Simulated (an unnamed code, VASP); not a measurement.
**H4CO (MeOH): VASP beside the unnamed code**

Aim: how closely do two programs agree when they are given the same cell, functional and k mesh?

Program: the unnamed code. Level of theory: plane waves, with VASP 6.6.1 beside it; single point at RPBE. Results are calculated unless marked as measured.

**1. The starting structure**

The cell holds 6 atoms: 1 C, 1 O and 4 H. Cell: a = 13.000 Å, b = 13.500 Å, c = 15.000 Å, α = 90.0°, β = 90.0°, γ = 90.0°. Vacuum lies along a, b and c.

**2. The unnamed code: single point, RPBE**

The unnamed code runs on its default PAW (the set named soft_2) files.

A single point gives forces, pressure and levels at one fixed geometry, so differences don't come from the geometry; what else differs is listed under the comparison.

File input.yaml:

```yaml
crystal:
  lattice:
    - [13.0, 0.0, 0.0]
    - [0.0, 13.5, 0.0]
    - [0.0, 0.0, 15.0]
  atoms:
    - { symbol: C, position: [0.483990447, 0.4790118382, 0.4614084438] }
    - { symbol: O, position: [0.4479226727, 0.4502560204, 0.5476824925] }
    - { symbol: H, position: [0.476689948, 0.5595385719, 0.4499966131] }
    - { symbol: H, position: [0.4354063314, 0.4403999836, 0.4126243901] }
    - { symbol: H, position: [0.5647233379, 0.4568895431, 0.4499731576] }
    - { symbol: H, position: [0.4896019931, 0.4834775928, 0.5924215628] }
hamiltonian:
  xc: rpbe
  pseudopotentials: { kind: paw }
kpoints:
  mp_grid: { grid: [1, 1, 1] }
scf:
  occupations: { method: gaussian, width: 0.01 }
  n_extra_bands: 5
output:
  forces: true
  eigenvalues: true
  write_density: true
  write_potential: true
  elf: true
  volumetric_format: npy
```

On the command line:

```sh
> dft run input.yaml --threads 8 --pin off --max-ram 18432MiB --backend cpu --events-out ev --progress --plain --runs-dir out
```

Numbers of over 12 decimals in the logs are rounded to 6 here.

The program printed:

```text
scf.n_extra_bands = 5 over 7 filled bands (N_el = 14.0): the run solves 12 bands
Engine: dft, aarch64-unknown-linux-gnu
Pseudopotentials: kind: paw
Pseudopotential: C, paw, valence charge 4, recommended cutoff 420 eV (normal), C.paw
Pseudopotential: O, paw, valence charge 6, recommended cutoff 420 eV (normal), O.paw
Pseudopotential: H, paw, valence charge 1, recommended cutoff 420 eV (normal), H.paw
Functional definition: RPBE
  parameter kappa = 0.804
  parameter beta = 0.066725
  exchange = rpbe_x(kappa = kappa, mu = beta*pi^2/3)
  correlation = pbe_c(beta = beta)
Crystal: 6 atoms, lattice volume = 2632.500 Å³
Basis set: ecut = 420 eV, 51417 PW (Γ), exchange–correlation on 180×192×216 points (8 copies of the dense FFT grid, shifted against one another)
Bands: 12, of which v1, the nominal top of the filled ones, is band 7 counted from 1 (6 counted from 0)
Symmetry: 1 space group operations
Space group: P1 (ITA 1), of the structure as read, at distance tolerance 1.4e-4 Å
k-points: 1
Non-local potential: C, projectors of the file, l = 0: 2, l = 1: 2, l = 2: 1
Non-local potential: O, projectors of the file, l = 0: 2, l = 1: 2, l = 2: 1
Non-local potential: H, projectors of the file, l = 0: 2, l = 1: 1
PAW form: soft (Blöchl's): semilocal exchange-correlation on the pseudo side does not see the compensation charge
PAW frozen core: C, regenerated for the run's functional, and the local potential with it (the file was generated under x = pbe(κ = 0.804, μ = 0.219515), c = pbe(β = 0.066725))
PAW frozen core: O, regenerated for the run's functional, and the local potential with it (the file was generated under x = pbe(κ = 0.804, μ = 0.219515), c = pbe(β = 0.066725))
PAW one-centre angular grid: C, 110 points (default); XC on 64 Gauss nodes
PAW one-centre angular grid: O, 110 points (default); XC on 64 Gauss nodes
PAW one-centre angular grid: H, 110 points (default); XC on 64 Gauss nodes
Initial density: superposition of atomic densities (neutral atoms: chi_scale 0, normalization atom), corrected by the library's trained network
Initial wavefunctions: pseudopotential atomic-orbital guess
Functional: x = rpbe, c = pbe(β = 0.066725)
SCF iter   1: F=—  HF=-885.667110 eV  |F-HF|=—  |Δ(HF+E_count)|=         —  Δρ=8.64e-4  dr2=2.02e-2  ethr=1.77e-3  ⟨swp⟩=10.0  Hψ=121  notcnv=0
preconditioner: auto → Resta (q_TF=auto, 1.140 Å⁻¹)  ε∞=1.1  [insulator: Δε(μ)=5.528 eV  Ē_g=9.517 eV  σ=0.010 eV  W_gap=1.00  n_scr=72 (ndim 8)  ℏωp=2.3 eV  f_vac=0.917  D(μ)=0.00/eV (n_scr^D=0)  ε∞_Penn≈1.1  vacuum switching on, ρ_ref=6.6e-3 e/Å³]
SCF iter   2: F=—  HF=-885.665565 eV  |F-HF|=—  |Δ(HF+E_count)|=   1.55e-3  Δρ=4.25e-4  dr2=4.98e-3  ethr=1.44e-4  ⟨swp⟩=3.0  Hψ=33  notcnv=0  defer=1
SCF iter   3: F=—  HF=-885.669049 eV  |F-HF|=—  |Δ(HF+E_count)|=   3.48e-3  Δρ=3.17e-4  dr2=2.44e-3  ethr=3.56e-5  ⟨swp⟩=5.0  Hψ=31  notcnv=0  defer=1
SCF iter   4: F=—  HF=-885.669018 eV  |F-HF|=—  |Δ(HF+E_count)|=   3.09e-5  Δρ=5.16e-5  dr2=6.78e-5  ethr=1.75e-5  ⟨swp⟩=5.0  Hψ=30  notcnv=0  defer=1
SCF iter   5: F=—  HF=-885.669095 eV  |F-HF|=—  |Δ(HF+E_count)|=   7.71e-5  Δρ=3.54e-5  dr2=4.05e-5  ethr=4.84e-7  ⟨swp⟩=3.0  Hψ=24  notcnv=0  defer=1
SCF iter   6: F=—  HF=-885.669104 eV  |F-HF|=—  |Δ(HF+E_count)|=   8.81e-6  Δρ=5.06e-6  dr2=7.29e-7  ethr=2.89e-7  ⟨swp⟩=3.0  Hψ=23  notcnv=0  defer=1
SCF iter   7: F=-885.669113 eV  HF=-885.669113 eV  |F-HF|=4.24e-7  |Δ(HF+E_count)|=   8.63e-6  Δρ=1.52e-6  dr2=3.65e-8  ethr=7.14e-10  ⟨swp⟩=22.0  Hψ=124  notcnv=0
SCF 1 converged in 7 iterations: F = -885.669113 eV  dr2 = 3.65e-8
  greatest PAW one-centre occupation: 0.867 electrons in one spin orbital (limit 2), on the O atom at site 1 (counted from 0), in its partial waves of l = 0
WARN: The input density's exchange-correlation potential varies sharply where the density is thin. Do not read a vacuum level from v_tot or v_xc, or from such a field of the output density. On a cell that repeats whose density bears no net charge and no dipole along the vacuum's axis use v_es (v_loc + v_h of the components); under efield.dipole_correction with no amplitude use v_es + v_field, which holds any external [...]
SCF converged after 7 iterations
Free energy (F): -885.669113 eV
Harris-Foulkes:  -885.669113 eV  (|F-HF|=4.24e-7)
Internal energy: -885.669113 eV  (E = F + TS)
E sigma→0 (E₀):  -885.669113 eV
Fermi energy:    -3.447643 eV
--- Per-component energies (eV) ---
  E_band       = -178.356663
  E_kinetic    = 321.384411
  E_local      = -2188.749623  (includes V_loc(G=0)·N_el)
  E_nonlocal   = 80.383685
  E_hartree    = 926.257666
  E_xc         = -158.056688
  E_vxc        = -199.310402  (∫ρ·V_xc dr)
  E_paw        = -262.395175  (= ΣΔE_a)
  E_vpaw       = -44.572245  (= ΣTr[D̂ρ^β])
  E_aug_tail   = -0.003096  (compensation charges beyond the density's cutoff)
  E_ewald      = 395.545422
  E_core_change = -0.035716  (= ΣΔE_core)
  E_smearing   = -0.000000  (= −TS)
  E_closure    = -0.000000  (closes the sum)
  Σ components = -885.669113   (vs F -885.669113, Δ=0.00e0)
--- Forces (eV/Å), atoms counted from 1 ---
  atom   1  C      0.07046232     0.05520112    -0.13149047
  atom   2  O     -0.03771916    -0.02800046     0.25031767
  atom   3  H      0.00385909    -0.00520683    -0.00211009
  atom   4  H      0.01069171     0.00824007     0.01460674
  atom   5  H     -0.00451848     0.00572401    -0.00487969
  atom   6  H     -0.04284306    -0.03601211    -0.12634720
  max |Σ_I F_I| component: 9.69e-5 eV/Å
--- Band table (eV) ---
  k-point 0: bands = [... 3 lower, -10.4717, -10.1973, -7.9133, -6.1865, -0.7088, -0.1254, 0.3037, 0.4730, ... 1 higher]
```

Elapsed: 3.9 s, on 8 threads of Arm Neoverse N1, shared host; peak memory 1.3 GiB.

**3. VASP: single point, RPBE**

The same cell, functional, mesh and smearing now go to VASP, with its own data sets and cutoff.

Lines of VASP's logs that name or quote its potential files are left out.

File INCAR:

```
SYSTEM = H4CO
PREC = Normal
ENCUT = 400
EDIFF = 1E-05
NELM = 120
ISMEAR = 0
SIGMA = 0.01
LREAL = Auto
ALGO = Fast
GGA = RP
NBANDS = 13
LORBIT = 11
LWAVE = .FALSE.
LCHARG = .FALSE.
ISYM = 0
```

File POSCAR:

```
H4CO
1.0
   13.0000000000      0.0000000000      0.0000000000
    0.0000000000     13.5000000000      0.0000000000
    0.0000000000      0.0000000000     15.0000000000
C O H
1 1 4
Direct
    0.4839904470      0.4790118382      0.4614084438
    0.4479226727      0.4502560204      0.5476824925
    0.4766899480      0.5595385719      0.4499966131
    0.4354063314      0.4403999836      0.4126243901
    0.5647233379      0.4568895431      0.4499731576
    0.4896019931      0.4834775928      0.5924215628
```

File KPOINTS:

```
Automatic mesh
0
Gamma
1 1 1
0 0 0
```

The projector-augmented-wave data sets are C, O and H (PBE family, release 64).

On the command line:

```sh
> export OMP_NUM_THREADS=5
> mpirun -np 1 vasp_gam
```

The program printed:

```text
[banner, memory and clock lines left out]
running    1 mpi-ranks, on    1 nodes
 distrk:  each k-point on    1 cores,    1 groups
 distr:  one band on    1 cores,    1 groups
 Offloading initialized ...    1 GPUs detected
 POSCAR found type information on POSCAR C O H
 POSCAR found :  3 types and       6 ions
|                                                                             |
|               ----> ADVICE to this user running VASP <----                  |
|                                                                             |
|     You have a (more or less) 'small supercell' and for smaller cells       |
|     it is recommended to use the reciprocal-space projection scheme!        |
|     The real-space optimization is not efficient for small cells and it     |
|     is also less accurate ...                                               |
|     Therefore, set LREAL=.FALSE. in the INCAR file.                         |
|                                                                             |

|                                                                             |
|               ----> ADVICE to this user running VASP <----                  |
|                                                                             |
|     You enforced a specific xc type in the INCAR file but a different       |
|     [... a line on the potential file left out ...]
|     I HOPE YOU KNOW WHAT YOU ARE DOING!                                     |
|                                                                             |

 LDA part: xc-table for (Slater+PW92), standard interpolation
 POSCAR, INCAR and KPOINTS ok, starting setup
 FFT: planning ... GRIDC
 FFT: planning ... GRID_SOFT
 FFT: planning ... GRID
 WAVECAR not read
 entering main loop
       N       E                     dE             d eps       ncg     rms          rms(c)
DAV:   1     0.769201884810E+02    0.76920E+02   -0.33345E+03    42   0.439E+02
DAV:   2    -0.144257481876E+01   -0.78363E+02   -0.77705E+02    34   0.128E+02
DAV:   3    -0.304776760224E+02   -0.29035E+02   -0.28940E+02    44   0.644E+01
DAV:   4    -0.330908330683E+02   -0.26132E+01   -0.26060E+01    36   0.189E+01
DAV:   5    -0.331396446415E+02   -0.48812E-01   -0.48809E-01    52   0.246E+00    0.982E+00
RMM:   6    -0.305252772662E+02    0.26144E+01   -0.48671E+00    38   0.131E+01    0.488E+00
RMM:   7    -0.300522644487E+02    0.47301E+00   -0.22467E+00    38   0.770E+00    0.247E+00
RMM:   8    -0.299244250625E+02    0.12784E+00   -0.25178E-01    36   0.329E+00    0.452E-01
RMM:   9    -0.299143101534E+02    0.10115E-01   -0.79974E-02    39   0.133E+00    0.215E-01
RMM:  10    -0.299178586225E+02   -0.35485E-02   -0.22678E-02    37   0.795E-01    0.209E-01
RMM:  11    -0.299183681594E+02   -0.50954E-03   -0.75214E-03    38   0.617E-01    0.103E-01
RMM:  12    -0.299223118271E+02   -0.39437E-02   -0.31030E-03    38   0.331E-01    0.626E-02
RMM:  13    -0.299256156138E+02   -0.33038E-02   -0.43833E-03    38   0.327E-01    0.843E-02
RMM:  14    -0.299295674666E+02   -0.39519E-02   -0.23040E-03    38   0.276E-01    0.261E-02
RMM:  15    -0.299307584706E+02   -0.11910E-02   -0.44266E-04    39   0.937E-02    0.131E-02
RMM:  16    -0.299322908354E+02   -0.15324E-02   -0.37273E-04    38   0.779E-02    0.104E-02
RMM:  17    -0.299324050915E+02   -0.11426E-03   -0.83994E-05    37   0.470E-02    0.618E-03
RMM:  18    -0.299326112032E+02   -0.20611E-03   -0.41467E-05    35   0.245E-02    0.216E-03
RMM:  19    -0.299326496986E+02   -0.38495E-04   -0.44207E-06    30   0.103E-02    0.198E-03
RMM:  20    -0.299326955257E+02   -0.45827E-04   -0.48036E-06    31   0.111E-02    0.169E-03
RMM:  21    -0.299327010041E+02   -0.54784E-05   -0.83115E-07    27   0.501E-03
   1 F= -.29932701E+02 E0= -.29932701E+02  d E =-.235180E-16
```

Parts of OUTCAR (step 3):

```text
ion  position               nearest neighbor table
   1  0.484  0.479  0.461-   4 1.10   3 1.10   5 1.10   2 1.43
   2  0.448  0.450  0.548-   6 0.97   1 1.43
   3  0.477  0.560  0.450-   1 1.10
   4  0.435  0.440  0.413-   1 1.10
   5  0.565  0.457  0.450-   1 1.10
   6  0.490  0.483  0.592-   2 0.97

 Found      1 irreducible k-points:

   k-points           NKPTS =      1   k-points in BZ     NKDIM =      1   number of bands    NBANDS=     13

   dimension x,y,z NGX =    64 NGY =   70 NGZ =   80
   dimension x,y,z NGXF=   128 NGYF=  140 NGZF=  160

   ENCUT  =  400.0 eV  29.40 Ry    5.42 a.u.  21.20 22.02 24.46*2*pi/ulx,y,z

   NELECT =      14.0000    total number of electrons

 k-points in reciprocal lattice and weights: Automatic mesh
   0.00000000  0.00000000  0.00000000       1.000

 average (electrostatic) potential at core
       1 -59.6255       2 -80.5375       3 -41.9634       4 -42.0523       5 -41.9617
       6 -44.7593

 E-fermi :  -6.1329

 k-point     1 :       0.0000    0.0000    0.0000
  band No.  band energies     occupation
    ...
      3     -12.3736      2.00000
      4     -10.4923      2.00000
      5     -10.2203      2.00000
      6      -7.9083      2.00000
      7      -6.1905      2.00000
      8      -0.7365      0.00000
      9      -0.1582      0.00000
     10       0.2460      0.00000
     11       0.4668      0.00000
     12       0.5345      0.00000
    ...

  Total       -0.8796814     -0.9380633     -0.5203609      0.1007765     -0.0968575     -0.1197077
  in kB       -0.5353867     -0.5709188     -0.3166991      0.0613340     -0.0589488     -0.0728558
  external PRESSURE =      -0.4743349 kB  Pullay stress =       0.0000000 kB

  energy-cutoff  :      400.00
  volume of cell :     2632.50
      direct lattice vectors                 reciprocal lattice vectors
    13.000000000  0.000000000  0.000000000     0.076923077  0.000000000  0.000000000
     0.000000000 13.500000000  0.000000000     0.000000000  0.074074074  0.000000000
     0.000000000  0.000000000 15.000000000     0.000000000  0.000000000  0.066666667

 POSITION                                       TOTAL-FORCE (eV/Angst)
 -----------------------------------------------------------------------------------
      6.29188      6.46666      6.92113         0.066088      0.053251     -0.161672
      5.82299      6.07846      8.21524        -0.110686     -0.091212      0.197908
      6.19697      7.55377      6.74995        -0.003692      0.052100     -0.009146
      5.66028      5.94540      6.18937        -0.026401     -0.021544     -0.023840
      7.34140      6.16801      6.74960         0.050974     -0.012659     -0.011372
      6.36483      6.52695      8.88632         0.023716      0.020063      0.008123
 -----------------------------------------------------------------------------------
    total drift:                                0.006796      0.003764     -0.001671

  FREE ENERGIE OF THE ION-ELECTRON SYSTEM (eV)
  ---------------------------------------------------
  free  energy   TOTEN  =       -29.9327010041 eV

  energy  without entropy=      -29.9327010041  energy(sigma->0) =      -29.93270100

 total charge
# of ion       s       p       d       tot
------------------------------------------
    1        0.838   1.721   0.000   2.560
    2        1.591   3.589   0.000   5.180
    3        0.657   0.040   0.000   0.697
    4        0.658   0.041   0.000   0.699
    5        0.657   0.040   0.000   0.697
    6        0.638   0.114   0.000   0.752
--------------------------------------------------
tot          5.037   5.546   0.000  10.584
```

The run ends at a pressure of -0.05 GPa, with forces up to 0.24 eV/Å.

**4. Differences**

Known differences besides the potentials themselves: the cutoff is 420 eV in the unnamed code and 400 eV in VASP (PREC = Normal, projectors in real space); the unnamed code makes its cores anew for this functional, VASP keeps those of its PBE data sets; VASP leaves aspherical gradient terms in its spheres out (LASPH is not set), the unnamed code keeps them. Total energies have different zeros and are not compared.

Both answers:

```csv
quantity,unnamed code,VASP,difference
gap on the k mesh (eV),5.478,5.454,+0.024
```

Forces (eV/Å; atoms numbered as in POSCAR):

```csv
atom,"unnamed code x, y, z","VASP x, y, z"
C1,"0.070, 0.055, -0.131","0.066, 0.053, -0.162"
O2,"-0.038, -0.028, 0.250","-0.111, -0.091, 0.198"
H3,"0.004, -0.005, -0.002","-0.004, 0.052, -0.009"
H4,"0.011, 0.008, 0.015","-0.026, -0.022, -0.024"
H5,"-0.005, 0.006, -0.005","0.051, -0.013, -0.011"
H6,"-0.043, -0.036, -0.126","0.024, 0.020, 0.008"
```

The forces differ by 52 meV/Å r.m.s., which is 69.6 % of the r.m.s. force of 0.08 eV/Å (both taken over all components).

**5. Further runs**

Further runs change the set-up of one program: the unnamed code's method, potentials or start, or VASP's data sets, cutoff or form of LDA. The table gives the unnamed code less VASP for each quantity, since a change that brings one quantity closer may part another.

```csv
run,r.m.s. force difference (meV/Å),gap on the k mesh (eV)
as above,52,0.024
cores kept as stored,53,0.023
The unnamed code's larger PAW set (cutoff 1000 eV),64,0.024
norm-conserving potentials (cutoff 1240 eV),107,0.019
```

Wall times of the further runs, in the table's order: the unnamed code 3 s, the unnamed code 12 s and the unnamed code 14 s, on 8 threads of Arm Neoverse N1, shared host.

**6. Outcome**

```yaml
r_m_s_force_difference_single_point_rpbe: 52 meV/Å
```

In words: The r.m.s. force difference is 52 meV/Å (single point, RPBE), beyond the 12 meV/Å picked in this series as the mark of a large difference. Single point, RPBE, norm-conserving potentials (cutoff 1240 eV): r.m.s. force difference goes from 52 to 107 meV/Å. Such differences can come from data sets, numerical settings and the points named under the comparisons, not from the functional's error against experiment.

[Lines on the potential files, build, host, timing and source positions are cut from VASP's logs without a mark.]

[Logs are printed without paths, hosts, clocks, repeated set-up lines and the standing remarks that a program may print on its own settings, such as how far it seeks lower states.]

[Hosts, paths, dates, database ids (printed as entryN), source tags and the programs' standing remarks are cut or masked in the printed files.]
